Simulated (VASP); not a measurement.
## VASP 6.6.1 run: KI

INCAR

```
ISMEAR = -1
NBANDS = 15
LASPH = .TRUE.
NSW = 0
ENCUT = 150
GGA = PE
NELM = 70
ISIF = 2
PREC = Accurate
IBRION = -1
LCHARG = .FALSE.
EDIFF = 1E-7
SIGMA = 0.02
LWAVE = .FALSE.
LREAL = .FALSE.
```

KPOINTS

```
KPOINTS created by Atomic Simulation Environment
0
Gamma
6 6 6
0 0 0
```

POSCAR

```
K  I
 1.0000000000000000
     4.2910852517000002    0.0000000000000000    0.0000000000000000
     0.0000000000000000    4.5339606769999996    0.0000000000000000
     0.0000000000000000    0.0000000000000000    4.2910852517000002
 K   I
   1   1
Cartesian
  0.0000000000000000  0.0000000000000000  0.0000000000000000
  2.1455426258499997  2.2669803384999998  2.1455426258499997
```

The recommended PBE PAW datasets give the neutral cell 16 valence electrons.

Command

```
mpirun -np 1 vasp_std
```

OSZICAR

```
N       E                     dE             d eps       ncg     rms          rms(c)
DAV:   1     0.251480461167E+02    0.25148E+02   -0.34044E+03  1424   0.346E+02
DAV:   2    -0.436649692719E+01   -0.29515E+02   -0.28711E+02  1600   0.967E+01
DAV:   3    -0.548323082451E+01   -0.11167E+01   -0.11155E+01  1614   0.163E+01
DAV:   4    -0.549847681873E+01   -0.15246E-01   -0.15245E-01  1539   0.221E+00
DAV:   5    -0.549906809040E+01   -0.59127E-03   -0.59127E-03  1872   0.309E-01    0.731E+00
DAV:   6    -0.536256983967E+01    0.13650E+00   -0.11624E-01  1466   0.258E+00    0.417E+00
DAV:   7    -0.533811686742E+01    0.24453E-01   -0.14643E-01  1557   0.236E+00    0.101E+00
DAV:   8    -0.534083624350E+01   -0.27194E-02   -0.12717E-02  1256   0.702E-01    0.178E-01
DAV:   9    -0.534063819502E+01    0.19805E-03   -0.33002E-04  1629   0.117E-01    0.647E-02
DAV:  10    -0.534076229339E+01   -0.12410E-03   -0.33611E-04  1466   0.890E-02    0.414E-02
DAV:  11    -0.534076098443E+01    0.13090E-05   -0.28104E-05  1438   0.247E-02    0.142E-02
DAV:  12    -0.534076235413E+01   -0.13697E-05   -0.23114E-06  1564   0.808E-03    0.384E-03
DAV:  13    -0.534076238546E+01   -0.31335E-07   -0.21557E-08  1216   0.749E-04
   1 F= -.53407624E+01 E0= -.53407624E+01  d E =-.385077E-12
```

It converged. Results: gap between bands v and c on the k mesh 3.20 eV; least direct gap on the k mesh 3.51 eV; pressure -12.0 GPa. Band v is the last that the valence electrons fill when counted band by band, and c is the next.

Task: Find the fault in these files.

Result: Cutoff far too low. On sound settings PBE gives a gap of 3.06 eV on its mesh and a pressure of -0.2 GPa for the intended cell. This run's energy (σ→0) differs from it by 35 meV an atom.

Time and hardware: the VASP run behind this (2 atoms in its input) took 6.6 s of wall time on one MPI rank of Intel Xeon Platinum 8488C. The host was shared with other jobs.
